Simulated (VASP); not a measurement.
Write the native input for VASP 6.6.1 that does the following.

* Task: single point
* Functional: PBE
* Potentials or basis: VASP PAW PBE potentials, release 64 (Ca_sv, V_sv, O)
* Cutoff: 520 eV
* k mesh: 6 × 6 × 4
* Occupations: gaussian, width 0.1 eV
* Spin: no spin polarisation
* Dipole correction: no
* Further INCAR settings: ALGO = Fast; EDIFF = 1e-06; NBANDS = 46

The structure of CaV2O6 lies in POSCAR:

```
CaV2O6
1.0
    5.0263060000     -1.8216730000      0.0000000000
    5.0263060000      1.8216730000      0.0000000000
   -1.7325720000      0.0000000000      6.9245930000
Ca V O
1 2 6
Direct
    0.0000000000      0.0000000000      0.0000000000
    0.2327090000      0.2327090000      0.6695340000
    0.7672910000      0.7672910000      0.3304660000
    0.7501500000      0.7501500000      0.6022360000
    0.2498500000      0.2498500000      0.3977640000
    0.3566890000      0.3566890000      0.8768890000
    0.0831840000      0.0831840000      0.7229660000
    0.6433110000      0.6433110000      0.1231110000
    0.9168160000      0.9168160000      0.2770340000
```

The cell comes from a database or a generator and needn't be the stable form of this composition.

The input as run:

INCAR

```
SYSTEM = CaV2O6
PREC = Accurate ; ENCUT = 520
EDIFF = 1E-6 ; ISMEAR = 0
SIGMA = 0.1 ; LREAL = .FALSE.
LASPH = .TRUE. ; NELM = 100
ALGO = Fast ; ISIF = 2
LWAVE = .FALSE. ; LCHARG = .FALSE.
GGA = PE ; NBANDS = 46
```

KPOINTS

```
regular mesh
0
G
  6 6 4
  0 0 0
```

Potentials or basis: VASP PAW PBE potentials, release 64 (Ca_sv, V_sv, O).

Command:

```console
$ cat potpaw_PBE.64/Ca_sv/POTCAR potpaw_PBE.64/V_sv/POTCAR potpaw_PBE.64/O/POTCAR > POTCAR
$ mpirun -np 1 vasp_std > vasp.out
```

Results of the run:

```yaml
Pressure: 2.8 GPa
Largest_force: 0.131 eV/Å
Band_gap_on_the_k_mesh: 2.75 eV, indirect (least direct gap 2.75 eV)
```

Wall time 6.5 min on 1 thread of Intel(R) Xeon(R) Platinum 8559C (Emerald Rapids) (shared host), peak memory 0.44 GiB.
